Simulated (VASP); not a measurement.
# YPd3 (Pm-3m) in VASP: notebook

The runs below take YPd3 through single point, with r2SCAN.

All numbers are computed with VASP 6.6.1; they aren't measurements. Logs are shortened: lines on timing, memory, paths and dates and some standing lists are left out, and cuts for length are marked.

### Step 1. The cell of the first run

It takes space group Pm-3m (No. 221, cubic). Conventional cell: a = 4.150 Å, b = 4.150 Å, c = 4.150 Å, α = 90.00°, β = 90.00°, γ = 90.00°. Y (site symmetry m-3m) has 12 Pd at 2.93 Å within 3.9 Å. Pd (site symmetry 4/mmm) has 4 Y at 2.93 Å and 8 Pd at 2.93 Å within 3.9 Å.

### Step 2. Single point, r2SCAN

POSCAR reads:

```
YPd3
1.0
    4.1503308300      0.0000000000      0.0000000000
    0.0000000000      4.1503308300      0.0000000000
    0.0000000000      0.0000000000      4.1503308300
Y Pd
1 3
Direct
    0.0000000000      0.0000000000      0.0000000000
    0.0000000000      0.5000000000      0.5000000000
    0.5000000000      0.0000000000      0.5000000000
    0.5000000000      0.5000000000      0.0000000000
```

INCAR.step1 reads:

```
SYSTEM = YPd3
  PREC = Accurate
  ENCUT = 520
  ISMEAR = -1
  SIGMA = 0.1
  LREAL = .False.
  LASPH = .True.
  NELM = 100
  NBANDS = 28
  GGA = PE
  ALGO = Normal
  EDIFF = 1E-4
  LWAVE = .True.
  LCHARG = .False.
```

INCAR.step2 reads:

```
SYSTEM = YPd3
  PREC = Accurate
  ENCUT = 520
  EDIFF = 1E-6
  ISMEAR = -1
  SIGMA = 0.1
  LREAL = .False.
  LASPH = .True.
  NELM = 100
  ALGO = Normal
  ISIF = 2
  LWAVE = .False.
  LCHARG = .False.
  METAGGA = R2SCAN
  LMIXTAU = .True.
  NBANDS = 28
  ISTART = 1
```

KPOINTS reads:

```
Automatic mesh
0
Gamma
  8 8 8
  0 0 0
```

Potentials or basis: VASP PAW PBE potentials, release 64 (Y_sv, Pd).

Command:

```console
$ cat potpaw_PBE.64/Y_sv/POTCAR potpaw_PBE.64/Pd/POTCAR > POTCAR
$ cp INCAR.step1 INCAR
$ mpirun -np 1 vasp_std > vasp.out
$ cp INCAR.step2 INCAR
$ mpirun -np 1 vasp_std > vasp.out
```

OUTCAR:

```text
SYSTEM = YPd3
   PREC = Accurate
   ENCUT = 520
   EDIFF = 1E-6
   ISMEAR = -1
   LREAL = .False.
   LASPH = .True.
   NELM = 100
   ISIF = 2
   METAGGA = R2SCAN
   ISTART = 1

 ion  position               nearest neighbor table
   1  0.000  0.000  0.000-   2 2.93   3 2.93   4 2.93   2 2.93   3 2.93   2 2.93   4 2.93   2 2.93
                             3 2.93   4 2.93   3 2.93   4 2.93
   2  0.000  0.500  0.500-   1 2.93   3 2.93   4 2.93   1 2.93   4 2.93   1 2.93   3 2.93   1 2.93
                             3 2.93   4 2.93   4 2.93   3 2.93
   3  0.500  0.000  0.500-   1 2.93   2 2.93   4 2.93   1 2.93   4 2.93   2 2.93   4 2.93   4 2.93
                             1 2.93   2 2.93   1 2.93   2 2.93
   4  0.500  0.500  0.000-   1 2.93   2 2.93   3 2.93   2 2.93   3 2.93   1 2.93   3 2.93   3 2.93
                             1 2.93   2 2.93   2 2.93   1 2.93

  LATTYP: Found a simple cubic cell.
 ALAT       =     4.1503308300

  Lattice vectors:

 A1 = (   4.1503308300,   0.0000000000,   0.0000000000)
 A2 = (   0.0000000000,   4.1503308300,   0.0000000000)
 A3 = (   0.0000000000,   0.0000000000,   4.1503308300)

Analysis of symmetry for initial positions (statically):
=====================================================================
 Subroutine PRICEL returns:
 Original cell was already a primitive cell.

 Routine SETGRP: Setting up the symmetry group for a
 simple cubic supercell.

 Subroutine GETGRP returns: Found 48 space group operations
 (whereof 48 operations were pure point group operations)
 out of a pool of 48 trial point group operations.

The static configuration has the point symmetry O_h .

Analysis of symmetry for dynamics (positions and initial velocities):
=====================================================================
 Subroutine PRICEL returns:
 Original cell was already a primitive cell.

 Routine SETGRP: Setting up the symmetry group for a
 simple cubic supercell.

 Subroutine GETGRP returns: Found 48 space group operations
 (whereof 48 operations were pure point group operations)
 out of a pool of 48 trial point group operations.

The dynamic configuration has the point symmetry O_h .

 Subroutine INISYM returns: Found 48 space group operations
 (whereof 48 operations are pure point group operations),
 and found     1 'primitive' translations

----------------------------------------------------------------------------------------

                                     Primitive cell

  volume of cell :      71.4905

  direct lattice vectors                    reciprocal lattice vectors
     4.150330830  0.000000000  0.000000000     0.240944648  0.000000000  0.000000000
     0.000000000  4.150330830  0.000000000     0.000000000  0.240944648  0.000000000
     0.000000000  0.000000000  4.150330830     0.000000000  0.000000000  0.240944648

  length of vectors
     4.150330830  4.150330830  4.150330830     0.240944648  0.240944648  0.240944648

  position of ions in fractional coordinates (direct lattice)
     0.000000000  0.000000000  0.000000000
     0.000000000  0.500000000  0.500000000
     0.500000000  0.000000000  0.500000000
     0.500000000  0.500000000  0.000000000

  ion indices of the primitive-cell ions
   primitive index   ion index
                 1           1
                 2           2
                 3           3
                 4           4

----------------------------------------------------------------------------------------

 KPOINTS: Automatic mesh

Automatic generation of k-mesh.
 Grid dimensions read from file:
 generate k-points for:    8    8    8

 Generating k-lattice:

  Cartesian coordinates                     Fractional coordinates (reciprocal lattice)
     0.030118081  0.000000000  0.000000000     0.125000000  0.000000000  0.000000000
     0.000000000  0.030118081  0.000000000     0.000000000  0.125000000  0.000000000
     0.000000000  0.000000000  0.030118081     0.000000000  0.000000000  0.125000000

  Length of vectors
     0.030118081  0.030118081  0.030118081

  Shift w.r.t. Gamma in fractional coordinates (k-lattice)
     0.000000000  0.000000000  0.000000000

 Subroutine IBZKPT returns following result:
 ===========================================

 Found     35 irreducible k-points:

 Following reciprocal coordinates:
            Coordinates               Weight
  0.000000  0.000000  0.000000      1.000000
  0.125000  0.000000  0.000000      6.000000
  0.250000  0.000000  0.000000      6.000000
  0.375000  0.000000  0.000000      6.000000
  0.500000  0.000000  0.000000      3.000000
  0.125000  0.125000  0.000000     12.000000
[... 16 lines left out ...]
  0.375000  0.375000  0.125000     24.000000
  0.500000  0.375000  0.125000     24.000000
 [... further k-points ...]
   k-points           NKPTS =     35   k-points in BZ     NKDIM =     35   number of bands    NBANDS=     28
   number of dos      NEDOS =    301   number of ions     NIONS =      4
   total plane-waves  NPLWV =  32768
   dimension x,y,z NGX =    32 NGY =   32 NGZ =   32
   dimension x,y,z NGXF=    64 NGYF=   64 NGZF=   64
   ions per type =               1   3
   NGX,Y,Z   is equivalent  to a cutoff of  12.82, 12.82, 12.82 a.u.
   NGXF,Y,Z  is equivalent  to a cutoff of  25.64, 25.64, 25.64 a.u.
 SYSTEM =  YPd3
   PREC   = accura    normal or accurate (medium, high low for compatibility)
   ISTART =      1    job   : 0-new  1-cont  2-samecut
   ICHARG =      0    charge: 1-file 2-atom 10-const
   ISPIN  =      1    spin polarized calculation?
   LNONCOLLINEAR =      F non collinear calculations
   LSORBIT =      F    spin-orbit coupling
   LASPH  =      T    aspherical Exc in radial PAW
   ENCUT  =  520.0 eV  38.22 Ry    6.18 a.u.   7.72  7.72  7.72*2*pi/ulx,y,z
   NELM   =    100;   NELMIN=  2; NELMDL=  0     # of ELM steps
   EDIFF  = 0.1E-05   stopping-criterion for ELM
   LREAL  =      F    real-space projection
   EDIFFG = 0.1E-04   stopping-criterion for IOM
   NSW    =      0    number of steps for IOM
   IBRION =     -1    ionic relax: 0-MD 1-quasi-New 2-CG
   NFREE  =      0    steps in history (QN), initial steepest desc. (CG)
   ISIF   =      2    stress and relaxation
   ISYM   =      2    0-nonsym 1-usesym 2-fastsym
   POTIM  = 0.5000    time-step for ionic-motion
   TEBEG  =    0.0;   TEEND  =   0.0 temperature during run
   PSTRESS=    0.0 pullay stress
   NELECT =      41.0000    total number of electrons
   NUPDOWN=      -1.0000    fix difference up-down
   EMIN   =  10.00;   EMAX   =-10.00  energy-range for DOS
   EFERMI =   0.00;   METHOD = LEGACY
   ISMEAR =    -1;   SIGMA  =   0.10  broadening in eV -4-tet -1-fermi 0-gaus
   EFERMI_NEDOS =   21; number of points for ismear=-14 and -15
   IALGO  =     38    algorithm
   IMIX   =      4    mixing-type and parameters
     AMIX     =   0.40;   BMIX     =  1.00
     AMIX_MAG =   1.60;   BMIX_MAG =  1.00
  volume/ion in A,a.u.               =      17.87       120.61
  Fermi-wavevector in a.u.,A,eV,Ry     =   1.360150  2.570310 25.170879  1.850007
  Thomas-Fermi vector in A             =   2.486837
   LORBIT       =      0    0 simple, 1 ext, 2 COOP (PROOUT), +10 PAW based schemes
   METAGGA = R2SCAN    functional components
   LHFCALC =     F    Hartree Fock is set to
   AEXX    =    0.0000 exact exchange contribution
   IVDW    =     0    specifies the selected vdW correction
   LEPSILON=     F    determine dielectric tensor
   LRPA    =     F    only Hartree local field effects (RPA)
 non-spin polarized calculation
  energy-cutoff  :      520.00
  volume of cell :       71.49
 maximum number of plane-waves:      1956
 NGX is ok and might be reduce to    32
   NGX = 15   NGY = 15   NGZ = 15

 number of electron      41.0000021 magnetization

 Free energy of the ion-electron system (eV)
  ---------------------------------------------------
  ext. energy  EPLUGINS =         0.00000000
  ---------------------------------------------------
  free energy    TOTEN  =       -92.70150345 eV

  energy without entropy =      -92.64962652  energy(sigma->0) =      -92.67556498

 E-fermi :   7.1935     XC(G=0): -12.8853

 val. band max:        7.0772985810   @ k =   0.5000   0.0000   0.0000
 cond. band min:       7.2909609071   @ k =   0.5000   0.3750   0.2500
 fundamental gap:      0.2136623261
 Fermi energy:         7.1935007272

 k-point     1 :       0.0000    0.0000    0.0000
  band No.  band energies     occupation
      1     -36.3028      2.00000
      2     -15.6590      2.00000
      3     -15.6590      2.00000
      4     -15.6590      2.00000
      5       0.9944      2.00000
      6       2.5255      2.00000
[... 20 lines left out ...]
     27      13.0542      0.00000
     28      13.0542      0.00000

 k-point     2 :       0.1250    0.0000    0.0000
  band No.  band energies     occupation
      1     -36.3020      2.00000
      2     -15.6758      2.00000
      3     -15.6605      2.00000
      4     -15.6605      2.00000
      5       1.1826      2.00000
      6       2.6229      2.00000
[... 20 lines left out ...]
     27      13.2937      0.00000
     28      13.2937      0.00000

 k-point     3 :       0.2500    0.0000    0.0000
  band No.  band energies     occupation
      1     -36.3000      2.00000
      2     -15.7160      2.00000
      3     -15.6641      2.00000
      4     -15.6641      2.00000
      5       1.7166      2.00000
      6       2.8694      2.00000
[... 20 lines left out ...]
     27      14.0965      0.00000
     28      14.0965      0.00000

 k-point     4 :       0.3750    0.0000    0.0000
  band No.  band energies     occupation
      1     -36.2981      2.00000
      2     -15.7558      2.00000
      3     -15.6677      2.00000
      4     -15.6677      2.00000
      5       2.4733      2.00000
      6       3.1360      2.00000
[... 578 lines left out ...]
     27      14.4648      0.00000
     28      14.5353      0.00000

 k-point    23 :       0.3750    0.3750    0.1250
  band No.  band energies     occupation
      1     -36.2947      2.00000
      2     -15.7409      2.00000
      3     -15.7322      2.00000
      4     -15.6825      2.00000
      5       3.2202      2.00000
      6       3.6444      2.00000
[... 20 lines left out ...]
     27      13.6648      0.00000
     28      14.2347      0.00000

 k-point    24 :       0.5000    0.3750    0.1250
  band No.  band energies     occupation
      1     -36.2942      2.00000
      2     -15.7477      2.00000
      3     -15.7337      2.00000
      4     -15.6833      2.00000
      5       3.4310      2.00000
      6       3.5471      2.00000
[... 20 lines left out ...]
     27      13.8104      0.00000
     28      13.8240      0.00000

 [... further k-points ...]
[... 5 lines left out ...]
  --------------------------------------------------------------------------------------
  -------------------------------------------------------------------------------------
  Total       -2.0892732     -2.0892732     -2.0892732      0.0000000     -0.0000000      0.0000000
  in kB      -46.8228308    -46.8228308    -46.8228308      0.0000000     -0.0000000      0.0000000
  external PRESSURE =     -46.8228308 kB  Pullay stress =       0.0000000 kB

 VOLUME and BASIS-vectors are now :
 -----------------------------------------------------------------------------
  energy-cutoff  :      520.00
  volume of cell :       71.49
      direct lattice vectors                 reciprocal lattice vectors
     4.150330830  0.000000000  0.000000000     0.240944648  0.000000000  0.000000000
     0.000000000  4.150330830  0.000000000     0.000000000  0.240944648  0.000000000
     0.000000000  0.000000000  4.150330830     0.000000000  0.000000000  0.240944648

 POSITION                                       TOTAL-FORCE (eV/Angst)
 -----------------------------------------------------------------------------------
      0.00000      0.00000      0.00000         0.000000      0.000000      0.000000
      0.00000      2.07517      2.07517         0.000000      0.000000      0.000000
      2.07517      0.00000      2.07517         0.000000      0.000000      0.000000
      2.07517      2.07517      0.00000         0.000000      0.000000      0.000000
 -----------------------------------------------------------------------------------
    total drift:                                0.000000     -0.000000     -0.000000

  FREE ENERGIE OF THE ION-ELECTRON SYSTEM (eV)
  ---------------------------------------------------
  free  energy   TOTEN  =       -92.7015034464 eV

  energy  without entropy=      -92.6496265225  energy(sigma->0) =      -92.67556498
```

It took 2.9 min on 1 thread of Intel Xeon Platinum 8259CL at 2.50GHz (Skylake/Cascade Lake), shared host; peak memory 0.23 GiB.

What came out:

| Quantity | Value |
| --- | --- |
| Free energy | -92.7015 eV |
| Pressure | -4.7 GPa |
| Band gap on the k mesh | zero (an odd number of electrons rules out a gap without spin polarisation) |

Caveat: the cell stands under tension; the PAW data sets were made with another functional, which shifts forces and pressure a little.

### Step 3. Single point, r2SCAN

This run uses another cell than the first one, of 18.22 Å³/atom.

POSCAR reads:

```
YPd3
1.0
    4.1767667800      0.0000000000      0.0000000000
    0.0000000000      4.1767667800      0.0000000000
    0.0000000000      0.0000000000      4.1767667800
Y Pd
1 3
Direct
    0.0000000000      0.0000000000      0.0000000000
    0.0000000000      0.5000000000      0.5000000000
    0.5000000000      0.0000000000      0.5000000000
    0.5000000000      0.5000000000      0.0000000000
```

INCAR.step1 reads:

```
SYSTEM = YPd3
PREC = Accurate ; ENCUT = 520
ISMEAR = -1 ; SIGMA = 0.1
LREAL = .FALSE. ; LASPH = .TRUE.
NELM = 80 ; NBANDS = 28
GGA = PE ; ALGO = Normal
EDIFF = 1E-4 ; LWAVE = .TRUE.
LCHARG = .FALSE.
```

INCAR.step2 reads:

```
SYSTEM = YPd3
PREC = Accurate ; ENCUT = 520
EDIFF = 1E-6 ; ISMEAR = -1
SIGMA = 0.1 ; LREAL = .FALSE.
LASPH = .TRUE. ; NELM = 80
ALGO = Normal ; ISIF = 2
LWAVE = .FALSE. ; LCHARG = .TRUE.
METAGGA = R2SCAN ; LMIXTAU = .TRUE.
LELF = .TRUE. ; LVHAR = .TRUE.
NBANDS = 28 ; ISTART = 1
```

KPOINTS reads:

```
regular mesh
0
G
  8 8 8
  0 0 0
```

Potentials or basis: VASP PAW PBE potentials, release 64 (Y_sv, Pd).

Command:

```console
$ cat potpaw_PBE.64/Y_sv/POTCAR potpaw_PBE.64/Pd/POTCAR > POTCAR
$ cp INCAR.step1 INCAR
$ mpirun -np 1 vasp_std > vasp.out
$ cp INCAR.step2 INCAR
$ mpirun -np 1 vasp_std > vasp.out
```

OUTCAR:

```text
SYSTEM = YPd3
   PREC = Accurate
   ENCUT = 520
   EDIFF = 1E-6
   ISMEAR = -1
   LREAL = .FALSE.
   LASPH = .TRUE.
   NELM = 80
   ISIF = 2
   METAGGA = R2SCAN
   ISTART = 1

 ion  position               nearest neighbor table
   1  0.000  0.000  0.000-   2 2.95   3 2.95   4 2.95   2 2.95   3 2.95   2 2.95   4 2.95   2 2.95
                             3 2.95   4 2.95   3 2.95   4 2.95
   2  0.000  0.500  0.500-   1 2.95   3 2.95   4 2.95   1 2.95   4 2.95   1 2.95   3 2.95   1 2.95
[... 942 lines left out ...]
     28      13.5091      0.00000

 [... further k-points ...]
[... 5 lines left out ...]
  --------------------------------------------------------------------------------------
  -------------------------------------------------------------------------------------
  Total       -3.0729735     -3.0729735     -3.0729735     -0.0000000      0.0000000      0.0000000
  in kB      -67.5691921    -67.5691921    -67.5691921     -0.0000000      0.0000000      0.0000000
  external PRESSURE =     -67.5691921 kB  Pullay stress =       0.0000000 kB

 VOLUME and BASIS-vectors are now :
 -----------------------------------------------------------------------------
  energy-cutoff  :      520.00
  volume of cell :       72.87
      direct lattice vectors                 reciprocal lattice vectors
     4.176766780  0.000000000  0.000000000     0.239419640  0.000000000  0.000000000
     0.000000000  4.176766780  0.000000000     0.000000000  0.239419640  0.000000000
     0.000000000  0.000000000  4.176766780     0.000000000  0.000000000  0.239419640

 POSITION                                       TOTAL-FORCE (eV/Angst)
 -----------------------------------------------------------------------------------
      0.00000      0.00000      0.00000         0.000000      0.000000      0.000000
      0.00000      2.08838      2.08838         0.000000      0.000000      0.000000
      2.08838      0.00000      2.08838         0.000000      0.000000      0.000000
      2.08838      2.08838      0.00000         0.000000      0.000000      0.000000
 -----------------------------------------------------------------------------------
    total drift:                                0.000000     -0.000000     -0.000000

  FREE ENERGIE OF THE ION-ELECTRON SYSTEM (eV)
  ---------------------------------------------------
  free  energy   TOTEN  =       -92.6525593867 eV

  energy  without entropy=      -92.6004947693  energy(sigma->0) =      -92.62652708
```

Wall time 2.9 min (1 thread of Intel Xeon Platinum 8259CL at 2.50GHz (Skylake/Cascade Lake), shared host); peak memory 0.24 GiB.

What came out:

- Free energy: -92.6526 eV
- Pressure: -6.8 GPa
- Band gap on the k mesh: zero (an odd number of electrons rules out a gap without spin polarisation)

Levels at points of the mesh, in eV from the Fermi level:
```tsv
k point	band 18	band 19	band 20	band 21	band 22	band 23
(0.00, 0.00, 0.00)	-0.13	-0.13	-0.13	3.57	3.57	3.57
(0.50, 0.00, 0.00)	-1.60	-1.37	-0.93	-0.13	2.34	2.34
(0.50, 0.50, 0.00)	-1.80	-1.64	-1.30	-0.60	1.87	1.87
(0.50, 0.50, 0.50)	-0.44	-0.44	1.09	1.73	1.73	1.73
```

Caveat: the cell stands under tension; the PAW data sets were made with another functional, which shifts forces and pressure a little.
